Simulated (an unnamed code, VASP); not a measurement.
## Cross-check of BeTe between VASP and the unnamed code

Aim: how closely do two programs agree when they are given the same cell, functional and k mesh? The cell is taken from a series of VASP runs on this material, whose earlier steps may have relaxed, scaled or displaced it; both programs get it as it stands.

Calculated with the unnamed code; plane waves, with VASP 6.6.1 beside it; relaxation of cell and atoms at r2SCAN.

## Step 1: Set-up

The structure is cubic, space group F-43m (No. 216). Conventional cell: a = 5.663 Å, b = 5.663 Å, c = 5.663 Å, α = 90.00°, β = 90.00°, γ = 90.00°. Te has 4 Be at 2.45 Å nearest. Nearest to Be lie 4 Te at 2.45 Å. Farther neighbours and most contacts between anions are not listed.

## Step 2: unnamed code: relaxation of cell and atoms, r2SCAN

The unnamed code runs on its default PAW (the set named soft_2) files.

The relaxed volume is the usual yardstick between codes: its relative difference is about their pressure difference at one cell divided by the bulk modulus.

Contents of input.yaml:

```yaml
crystal:
  lattice:
    - [0.0, 2.8316646375, 2.8316646375]
    - [2.8316646375, 0.0, 2.8316646375]
    - [2.8316646375, 2.8316646375, 0.0]
  atoms:
    - { symbol: Te, position: [0.75, 0.75, 0.75] }
    - { symbol: Be, position: [0.0, 0.0, 0.0] }
hamiltonian:
  xc: r2scan
  pseudopotentials: { kind: paw }
kpoints:
  mp_grid: { grid: [6, 6, 6] }
scf:
  occupations: { method: gaussian, width: 0.03 }
relax:
  f_tol: 0.01
  max_steps: 60
  cell: { stress_tol: 0.05 }
output:
  forces: true
  stress: true
```

Launch:

```console
> dft run input.yaml --threads 4 --pin off --max-ram 9216MiB --backend cpu --events-out ev --progress --plain --runs-dir out
```

Numbers of over 12 decimals in the logs are rounded to 6 here.

The log of the run:

```text
Engine: dft, aarch64-unknown-linux-gnu
Pseudopotentials: kind: paw
Pseudopotential: Te, paw, valence charge 16, recommended cutoff 500 eV (meta_gga), Te.paw
Pseudopotential: Be, paw, valence charge 2, recommended cutoff 500 eV (meta_gga), Be.paw
Functional definition: r2SCAN
  parameter k0 = 0.174
  parameter k1 = 0.065
  parameter a1 = 4.9479
  exchange = r2scan_x(k0 = k0, k1 = k1, a1 = a1)
  correlation = r2scan_c
Crystal: 2 atoms, lattice volume = 45.410 Å³
Basis set: ecut = 500 eV, 1139 PW (Γ), exchange–correlation on 120×120×120 points (64 copies of the dense FFT grid, shifted against one another)
Bands: 13, of which v1, the nominal top of the filled ones, is band 9 counted from 1 (8 counted from 0)
Symmetry: 24 space group operations
Space group: F-43m (ITA 216), of the structure as read, at distance tolerance 3.6e-5 Å
k-points: 16 of 216 (time reversal used)
Non-local potential: Te, projectors of the file, l = 0: 2, l = 1: 2, l = 2: 2, l = 3: 2
Non-local potential: Be, projectors of the file, l = 0: 2, l = 1: 2, l = 2: 1
PAW form: soft (Blöchl's): semilocal exchange-correlation on the pseudo side does not see the compensation charge
PAW frozen core: Te, regenerated for the run's functional (the file was generated under x = pbe(κ = 0.804, μ = 0.219515), c = pbe(β = 0.066725))
PAW frozen core: Be, regenerated for the run's functional (the file was generated under x = pbe(κ = 0.804, μ = 0.219515), c = pbe(β = 0.066725))
PAW one-centre angular grid: Te, 590 points (default); XC on 160 Gauss nodes
PAW one-centre angular grid: Be, 302 points (default); XC on 255 of its mesh's 2635 points in the sphere
Initial density: superposition of atomic densities (neutral atoms: chi_scale 0, normalization atom), corrected by the library's trained network
Initial wavefunctions: pseudopotential atomic-orbital guess
Functional: x = r2scan, c = r2scan; τ floored in thin density (d = 2e-4 eV/Å³)
SCF iter   1: F=—  HF=-7089.051975 eV  |F-HF|=—  |Δ(HF+E_count)|=         —  Δρ=3.83e-3  dr2=1.08e-2  dr2_τ=1.62e-2  ethr=1.77e-3  ⟨swp⟩=6.4  Hψ=1323  notcnv=0
preconditioner: auto → none  [insulator: Δε(μ)=2.338 eV  Ē_g=10.917 eV  σ=0.030 eV  W_gap=1.00  n_scr=14 (ndim 8)  ℏωp=15.6 eV  f_vac=0.011  D(μ)=0.00/eV (n_scr^D=0)  ε∞_Penn≈3.0]
SCF iter   2: F=—  HF=-7089.083767 eV  |F-HF|=—  |Δ(HF+E_count)|=   3.18e-2  Δρ=1.74e-3  dr2=1.09e-3  dr2_τ=3.36e-5  ethr=6.00e-5  ⟨swp⟩=2.9  Hψ=499  notcnv=0
SCF iter   3: F=—  HF=-7089.084263 eV  |F-HF|=—  |Δ(HF+E_count)|=   4.96e-4  Δρ=5.94e-4  dr2=1.04e-4  dr2_τ=3.11e-6  ethr=6.08e-6  ⟨swp⟩=2.7  Hψ=409  notcnv=0
SCF iter   4: F=—  HF=-7089.084317 eV  |F-HF|=—  |Δ(HF+E_count)|=   5.33e-5  Δρ=1.42e-4  dr2=4.81e-6  dr2_τ=1.17e-7  ethr=5.76e-7  ⟨swp⟩=2.0  Hψ=272  notcnv=0
SCF iter   5: F=—  HF=-7089.084319 eV  |F-HF|=—  |Δ(HF+E_count)|=   2.43e-6  Δρ=2.25e-5  dr2=1.31e-7  dr2_τ=2.84e-9  ethr=2.67e-8  ⟨swp⟩=2.0  Hψ=259  notcnv=0
SCF iter   6: F=-7089.084319 eV  HF=-7089.084319 eV  |F-HF|=3.98e-9  |Δ(HF+E_count)|=   2.76e-7  Δρ=2.91e-6  dr2=3.23e-9  dr2_τ=4.34e-11  ethr=5.56e-10  ⟨swp⟩=4.9  Hψ=670  notcnv=0
SCF 1 converged in 6 iterations: F = -7089.084319 eV  dr2 = 3.23e-9
  greatest PAW one-centre occupation: 0.997 electrons in one spin orbital (limit 2), on the Te atom at site 0 (counted from 0), in its partial waves of l = 2
relax step   1: F+E_penalty+E_count = -7089.08431948 eV  Δ(F+E_penalty+E_count) = +0.000e0 eV  max|allowed force component| = 1.301e-16 eV/Å  Δτ_max = 0.0000 Å  P = -0.155 GPa  Ω = 45.410 Å³  (6 SCF iters, dr2 threshold 1.00e-7 eV, accepted)
[...]
relax step   2: F+E_penalty+E_count = -7089.08437965 eV  Δ(F+E_penalty+E_count) = -6.017e-5 eV  max|allowed force component| = 6.332e-17 eV/Å  Δτ_max = 0.0000 Å  P = +0.071 GPa  Ω = 45.237 Å³  energy of the carried Pulay correction = +1.451e-5 eV  (4 SCF iters, dr2 threshold 5.99e-8 eV, accepted)
[...]
relax step   3: F+E_penalty+E_count = -7089.08438706 eV  Δ(F+E_penalty+E_count) = -7.412e-6 eV  max|allowed force component| = 4.655e-17 eV/Å  Δτ_max = 0.0000 Å  P = -0.001 GPa  Ω = 45.292 Å³  energy of the carried Pulay correction = +9.935e-6 eV  (4 SCF iters, dr2 threshold 1.27e-8 eV, accepted)
[...]
relax step   4: F+E_penalty+E_count = -7089.08437963 eV  Δ(F+E_penalty+E_count) = +7.431e-6 eV  max|allowed force component| = 3.585e-17 eV/Å  Δτ_max = 0.0000 Å  P = -0.001 GPa  Ω = 45.292 Å³  stress off target by 6.57e-4 GPa  SCF on the basis re-selected at this cell (its energy is not comparable with the rows above)  (4 SCF iters)
basis re-selected at this cell: Δ(F+E_penalty+E_count) = +7.431e-6 eV, ΔP = -0.000 GPa vs the last step (what re-selecting the basis moved, of the pressure what is left beyond the Pulay correction that the steps carried, after the strain that the cell walked since its last selection, with what the two solves' SCF thresholds leave and, on support functions, any second-order correction that the steps lacked; it is no m [...]
SCF converged after 4 iterations
Free energy (F): -7089.084380 eV
Harris-Foulkes:  -7089.084380 eV  (|F-HF|=4.55e-12)
Internal energy: -7089.084380 eV  (E = F + TS)
E sigma→0 (E₀):  -7089.084380 eV
Fermi energy:    8.248367 eV
--- Per-component energies (eV) ---
  E_band       = -282.943038
  E_kinetic    = 199.225577
  E_local      = -1381.516513  (includes V_loc(G=0)·N_el)
  E_nonlocal   = -305.561999
  E_hartree    = 862.264589
  E_xc         = -133.473606
  E_vxc        = -132.908441  (∫ρ·V_xc dr)
  E_paw        = -4748.190337  (= ΣΔE_a)
  E_vpaw       = -394.269053  (= ΣTr[D̂ρ^β])
  E_aug_tail   = -0.000035  (compensation charges beyond the density's cutoff)
  E_vtau       = 7.558281  (kinetic-family band-sum trace: ∫τ·v_τ [+ j·A + Jᵃ·Aᵃ] dr)
  E_ewald      = -1582.104885
  E_core_change = 0.272828  (= ΣΔE_core)
  E_smearing   = -0.000000  (= −TS)
  E_closure    = 0.000000  (closes the sum)
  Σ components = -7089.084380   (vs F -7089.084380, Δ=0.00e0)
--- Forces (eV/Å), atoms counted from 1 ---
  atom   1  Te     0.00000000     0.00000000     0.00000000
  atom   2  Be    -0.00000000     0.00000000     0.00000000
  max |Σ_I F_I| component: 1.04e-16 eV/Å
--- Stress (GPa, compression-positive) ---
       -0.000657      -0.000000      -0.000000
       -0.000000      -0.000657       0.000000
       -0.000000       0.000000      -0.000657
  P = ⅓ Tr σ = -0.0007 GPa (-0.007 kbar)
--- Relaxed structure (3 steps of the walk, 3 accepted, 1 SCFs on fresh bases) ---
  F+E_penalty+E_count = -7089.08437963 eV   max|allowed force component| = 3.585e-17 eV/Å   (the final SCF, on the basis selected at the relaxed cell)
  cell:  # Å, volume = 45.2918 Å³
    - [0, 2.829197, 2.829197]
    - [2.829197, 0, 2.829197]
    - [2.829197, 2.829197, 0]
  atoms:
    - { symbol: Te, position: [0.750000, 0.750000, 0.750000] }
    - { symbol: Be, position: [0, 0, 0] }
```

The job ended after 3.4 s (4 threads of Arm Neoverse V1, shared host; peak memory 0.43 GiB; 9.9 s of CPU time).

## Step 3: VASP: relaxation of cell and atoms, r2SCAN

The same cell, functional, mesh and smearing now go to VASP, with its own data sets and cutoff.

Lines of VASP's logs that name or quote its potential files are left out.

Contents of INCAR:

```
SYSTEM = BeTe
PREC = Accurate
ENCUT = 450
EDIFF = 1E-06
NELM = 100
ISMEAR = 0
SIGMA = 0.03
LREAL = .FALSE.
ALGO = Normal
METAGGA = R2SCAN
LASPH = .TRUE.
NBANDS = 10
LORBIT = 11
LWAVE = .FALSE.
LCHARG = .FALSE.
KPAR = 2
IBRION = 2
NSW = 50
ISIF = 3
EDIFFG = -0.01
```

Contents of POSCAR:

```
BeTe
1.0
    0.0000000000      2.8316646375      2.8316646375
    2.8316646375      0.0000000000      2.8316646375
    2.8316646375      2.8316646375      0.0000000000
Te Be
1 1
Direct
    0.7500000000      0.7500000000      0.7500000000
    0.0000000000      0.0000000000      0.0000000000
```

Contents of KPOINTS:

```
Automatic mesh
0
Gamma
6 6 6
0 0 0
```

The projector-augmented-wave data sets are Te and Be (PBE family, release 64).

Launch:

```console
> mpirun -np 2 vasp_std
```

The log of the run:

```text
[banner, memory and clock lines left out]
running    2 mpi-ranks, on    1 nodes
 distrk:  each k-point on    1 cores,    2 groups
 distr:  one band on    1 cores,    1 groups

 POSCAR found type information on POSCAR TeBe
 POSCAR found :  2 types and       2 ions
|                                                                             |
|               ----> ADVICE to this user running VASP <----                  |
|                                                                             |
|     You enforced a specific xc type in the INCAR file but a different       |
|     [... a line on the potential file left out ...]
|     I HOPE YOU KNOW WHAT YOU ARE DOING!                                     |
|                                                                             |

 LDA part: xc-table for (None), standard interpolation
 POSCAR, INCAR and KPOINTS ok, starting setup
 FFT: planning ... GRIDC
 FFT: planning ... GRID_SOFT
 FFT: planning ... GRID
 WAVECAR not read
 entering main loop
       N       E                     dE             d eps       ncg     rms          rms(c)
DAV:   1    -0.554428604867E+01   -0.55443E+01   -0.30996E+03   320   0.587E+02
DAV:   2    -0.308537615264E+02   -0.25309E+02   -0.24311E+02   426   0.905E+01
DAV:   3    -0.317737094329E+02   -0.91995E+00   -0.91893E+00   414   0.197E+01
DAV:   4    -0.317802993844E+02   -0.65900E-02   -0.65894E-02   390   0.187E+00
DAV:   5    -0.317804165783E+02   -0.11719E-03   -0.11719E-03   430   0.222E-01    0.451E+00
DAV:   6    -0.306766261360E+02    0.11038E+01   -0.17228E-01   338   0.285E+00    0.326E+00
DAV:   7    -0.306805306520E+02   -0.39045E-02   -0.14643E-01   400   0.226E+00    0.384E-01
DAV:   8    -0.306787028096E+02    0.18278E-02   -0.79002E-03   366   0.443E-01    0.397E-01
DAV:   9    -0.306793088926E+02   -0.60608E-03   -0.89653E-04   366   0.219E-01    0.147E-01
DAV:  10    -0.306793637848E+02   -0.54892E-04   -0.12470E-04   402   0.681E-02    0.346E-02
DAV:  11    -0.306793680425E+02   -0.42577E-05   -0.12547E-05   382   0.292E-02    0.196E-02
DAV:  12    -0.306793687657E+02   -0.72322E-06   -0.46768E-07   302   0.535E-03
   1 F= -.30679369E+02 E0= -.30679369E+02  d E =-.306794E+02
 curvature:   0.00 expect dE= 0.000E+00 dE for cont linesearch  0.000E+00
 trial: gam= 0.00000 g(F)=  0.185E-46 g(S)=  0.213E-05 ort = 0.000E+00 (trialstep = 0.100E+01)
 search vector abs. value=  0.213E-05
 reached required accuracy - stopping structural energy minimisation
```

Hardware: 2 MPI ranks of Intel Xeon Platinum 8259CL at 2.50GHz (Skylake/Cascade Lake), shared host.

OUTCAR, selected parts (step 3):

```text
ion  position               nearest neighbor table
   1  0.750  0.750  0.750-   2 2.45   2 2.45   2 2.45   2 2.45
   2  0.000  0.000  0.000-   1 2.45   1 2.45   1 2.45   1 2.45

  LATTYP: Found a face centered cubic cell.
 ALAT       =     5.6633292750

 Subroutine GETGRP returns: Found 24 space group operations
 (whereof 24 operations were pure point group operations)

The static configuration has the point symmetry T_d .

 Found     16 irreducible k-points:

   k-points           NKPTS =     16   k-points in BZ     NKDIM =     16   number of bands    NBANDS=     10

   dimension x,y,z NGX =    28 NGY =   28 NGZ =   28
   dimension x,y,z NGXF=    56 NGYF=   56 NGZF=   56

   ENCUT  =  450.0 eV  33.07 Ry    5.75 a.u.   6.93  6.93  6.93*2*pi/ulx,y,z

   NELECT =       8.0000    total number of electrons

 k-points in reciprocal lattice and weights: Automatic mesh
   0.00000000  0.00000000  0.00000000       0.005
   0.16666667  0.00000000  0.00000000       0.037
   0.33333333  0.00000000  0.00000000       0.037
   0.50000000  0.00000000  0.00000000       0.019
   0.16666667  0.16666667  0.00000000       0.028
   0.33333333  0.16666667  0.00000000       0.111
   0.50000000  0.16666667  0.00000000       0.111
  -0.33333333  0.16666667  0.00000000       0.111
  -0.16666667  0.16666667  0.00000000       0.056
[...]
-0.33333333  0.33333333  0.16666667       0.111
  -0.33333333  0.50000000  0.16666667       0.056

 average (electrostatic) potential at core
       1 -93.8257       2 -35.7662

 E-fermi :   4.9563

 k-point     1 :       0.0000    0.0000    0.0000
  band No.  band energies     occupation
      1      -7.9202      2.00000
      2       4.7526      2.00000
      3       4.7526      2.00000
      4       4.7526      2.00000
      5       8.7847      0.00000
      6       8.7847      0.00000
      7       8.7847      0.00000
      8       9.1320      0.00000
      9      13.7585      0.00000
    ...

 k-point     2 :       0.1667    0.0000    0.0000
  band No.  band energies     occupation
      1      -7.6508      2.00000
      2       2.7565      2.00000
      3       4.3766      2.00000
      4       4.3766      2.00000
      5       8.6809      0.00000
      6       9.3374      0.00000
      7       9.3374      0.00000
      8      11.0628      0.00000
      9      14.3596      0.00000
    ...

 k-point     3 :       0.3333    0.0000    0.0000
  band No.  band energies     occupation
      1      -6.9773      2.00000
      2       0.2226      2.00000
      3       3.8276      2.00000
      4       3.8276      2.00000
      5       8.3767      0.00000
      6       9.8081      0.00000
      7       9.8081      0.00000
      8      13.1784      0.00000
      9      14.7900      0.00000
    ...

  Total        0.0054263      0.0054263      0.0054263      0.0000000      0.0000000      0.0000000
  in kB        0.1914521      0.1914521      0.1914521      0.0000000      0.0000000      0.0000000
  external PRESSURE =       0.1914521 kB  Pullay stress =       0.0000000 kB

  energy-cutoff  :      450.00
  volume of cell :       45.41
      direct lattice vectors                 reciprocal lattice vectors
     0.000000000  2.831664637  2.831664637    -0.176574582  0.176574582  0.176574582
     2.831664637  0.000000000  2.831664637     0.176574582 -0.176574582  0.176574582
     2.831664637  2.831664637  0.000000000     0.176574582  0.176574582 -0.176574582

 POSITION                                       TOTAL-FORCE (eV/Angst)
 -----------------------------------------------------------------------------------
      4.24750      4.24750      4.24750         0.000000      0.000000      0.000000
      0.00000      0.00000      0.00000        -0.000000     -0.000000     -0.000000
 -----------------------------------------------------------------------------------
    total drift:                               -0.000000     -0.000000     -0.000000

  FREE ENERGIE OF THE ION-ELECTRON SYSTEM (eV)
  ---------------------------------------------------
  free  energy   TOTEN  =       -30.6793687657 eV

  energy  without entropy=      -30.6793687657  energy(sigma->0) =      -30.67936877

 reached required accuracy - stopping structural energy minimisation

 total charge
# of ion       s       p       d       tot
------------------------------------------
    1        1.336   2.189   0.032   3.557
    2        0.363   0.541   0.000   0.903
--------------------------------------------------
tot          1.699   2.729   0.032   4.460

[... 3 further parts left out ...]
```

CONTCAR:

```
BeTe
   1.00000000000000
     0.0000000000000000    2.8316646374999999    2.8316646374999999
     2.8316646374999999    0.0000000000000000    2.8316646374999999
     2.8316646374999999    2.8316646374999999    0.0000000000000000
  Te              Be
     1     1
Direct
     0.7500000000000000    0.7500000000000000    0.7500000000000000
     0.0000000000000000    0.0000000000000000    0.0000000000000000
```

The run keeps the 24 symmetry operations of its start, so it cannot find a distortion of lower symmetry.

## Step 4: Differences

Known differences besides the potentials themselves: VASP keeps PBE cores, the unnamed code makes them for the functional; both relaxations stop at a tolerance, which leaves soft axes loose, and VASP keeps its plane-wave basis; the data sets hold 18 valence electrons in the unnamed code (default PAW (the set named soft_2) files) and 8 in VASP; the cutoff is 500 eV in the unnamed code and 450 eV in VASP; the unnamed code adds a Pulay correction to the stress that steers its cell, VASP none. Total energies have different zeros and are not compared.

Both answers:

```tsv
quantity	unnamed code	VASP	difference
volume (Å³)	45.29	45.41	-0.26 %
edge a after relaxation, in the typed setting (Å)	4.001	4.005	-0.09 %
```

The walks stopped with 0.00 GPa left in the unnamed code and 0.02 GPa in VASP; each walk ends within a tolerance, so the volume difference is uncertain by about these residues over the bulk modulus, most in soft cells.

## Step 5: Results

```
difference in volume (relaxation of cell and atoms, r2SCAN) : -0.26 %
```

The difference in volume is -0.26 % (relaxation of cell and atoms, r2SCAN), within the 1.2 % picked in this series as the mark of a large difference, as far as the stopping tolerances let one tell. Such differences can come from data sets, numerical settings and the points named under the comparisons, not from the functional's error against experiment.

[Lines on the potential files, build, host, timing and source positions are cut from VASP's logs without a mark.]

[Logs are printed without paths, hosts, clocks, repeated set-up lines and the standing remarks that a program may print on its own settings, such as how far it seeks lower states.]

[Hosts, paths, dates, database ids (printed as entryN), source tags and the programs' standing remarks are cut or masked in the printed files.]
